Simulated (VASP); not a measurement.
## LuPd: relaxation of cell and atoms with LDA

LuPd:

```
Lu Pd
1.0
     3.41500    0.00000    0.00000
     0.00000    3.41500    0.00000
     0.00000    0.00000    3.41500
Lu Pd
1 1
Direct
  0.00000 0.00000 0.00000
  0.50000 0.50000 0.50000
```

```
Program                : VASP 6.6.1
Task                   : relaxation of cell and atoms
Functional             : LDA
Potentials or basis    : VASP PAW PBE potentials, release 64 (Lu, Pd)
Cutoff                 : 600 eV
k mesh                 : 6 × 6 × 6
Occupations            : fermi-dirac, width 0.1 eV
Spin                   : no spin polarisation
Target pressure        : 2 GPa
Dipole correction      : no
Further INCAR settings : ALGO = Normal; EDIFF = 1e-07; IBRION = 2; EDIFFG = -0.02; NSW = 100; ISIF = 3
```

| Item | Value |
| --- | --- |
| Relaxed volume | 18.54 Å³/atom |
| Relaxed cell | a = 3.334 Å, b = 3.334 Å, c = 3.334 Å, α = 90.00°, β = 90.00°, γ = 90.00° |
| Space group after relaxing (to 0.1 Å) | Pm-3m (No. 221) |
| Energy change on relaxing (the run minimises the enthalpy) | -19.1 meV/atom |
| Ionic steps | 4 |
| Pressure after relaxing | 2.1 GPa |
| Band gap on the k mesh | zero (an odd number of electrons rules out a gap without spin polarisation) |

The path:
```csv
step,energy change (eV),largest force (eV/Å),pressure (GPa),volume (Å³)
1,0.0000,0.0000,-6.00,39.83
2,0.0910,0.0000,13.94,34.37
3,-0.0389,0.0000,1.73,37.14
4,-0.0381,0.0000,2.09,37.08
```

Final structure:
```yaml
crystal:
  lattice:
    - [3.33450, 0.00000, 0.00000]
    - [0.00000, 3.33450, 0.00000]
    - [0.00000, 0.00000, 3.33450]
  atoms:
    - { symbol: Lu, position: [0.00000, 0.00000, 0.00000] }
    - { symbol: Pd, position: [0.50000, 0.50000, 0.50000] }
```

Levels at points of the mesh, in eV from the Fermi level:
```csv
k point,band 13,band 14,band 15,band 16,band 17,band 18,band 19,band 20,band 21
"(0.00, 0.00, 0.00)",-5.09,-5.06,-3.33,-3.33,-3.33,1.48,1.48,5.93,5.93
"(0.50, 0.00, 0.00)",-4.09,-4.03,-3.40,-3.40,-2.94,-1.03,-0.01,2.03,2.03
"(0.50, 0.50, 0.00)",-5.05,-4.14,-4.14,-2.45,-1.07,0.88,0.88,2.02,5.02
"(0.50, 0.50, 0.50)",-4.11,-4.11,-2.41,-2.41,-1.64,-1.64,-1.64,4.48,7.21
```

Wall time 110 s on 1 thread of Intel Xeon 8259CL, on a shared host, peak memory 0.17 GiB.

Caveat: the cell is relaxed towards a set pressure, so the run minimises the enthalpy, not the energy; the PAW data sets were made with another functional, which shifts forces and pressure a little; spin-orbit coupling is left out, which moves the levels of the heavy elements. LDA usually gives volumes a few per cent too small.
